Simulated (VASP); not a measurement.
Input of a VASP 6.6.1 run:

File INCAR:

```
PREC = Accurate
ENCUT = 600
EDIFF = 1E-7
ISMEAR = 0
SIGMA = 0.03
LREAL = F
LASPH = T
NELM = 80
ALGO = Normal
ISIF = 3
LWAVE = F
LCHARG = F
GGA = PE
IVDW = 12
IBRION = 2
NSW = 90
EDIFFG = -0.005
LATTICE_CONSTRAINTS = .TRUE. .TRUE. .FALSE.
KPAR = 2
```

Contents of KPOINTS:

```
Automatic mesh
0
Gamma
  9 9 1
```

POSCAR

```
HfTe2                                   
1.0
    3.8995321410      0.0000000001      0.0000000000
   -1.9497660753      3.3770938951      0.0000000000
    0.0000000000      0.0000000000     28.5105784500
  Te              Hf            
     4     2
Direct
     0.6666666699999979    0.3333333400000029    0.3219559188471016
     0.3333333300000021    0.6666666599999971    0.4473789430241665
     0.6666666699999979    0.3333333400000029    0.5526210569758335
     0.3333333300000021    0.6666666599999971    0.6780440811528982
     0.0000000000000000    0.0000000000000000    0.3848939835404971
     0.0000000000000000    0.0000000000000000    0.6151060164595030
```

Potentials or basis: VASP PAW PBE potentials, release 64 (Te, Hf_pv).

Launch:

```sh
$ cat potpaw_PBE.64/Te/POTCAR potpaw_PBE.64/Hf_pv/POTCAR > POTCAR
$ mpirun -np 2 vasp_std > vasp.out
```

(1) Estimate the relaxed volume.

(2) Predict the space group after relaxing (to 0.05 Å).

Results:

(1) 62.54 Å³/atom.

(2) P-3m1 (No. 164).

Time and hardware: the PBE+D3(BJ) cell relaxation behind this (6 atoms in its input) took 9.6 min on 2 MPI ranks of Intel Xeon Platinum 8559C (Emerald Rapids). The host was shared with other jobs.
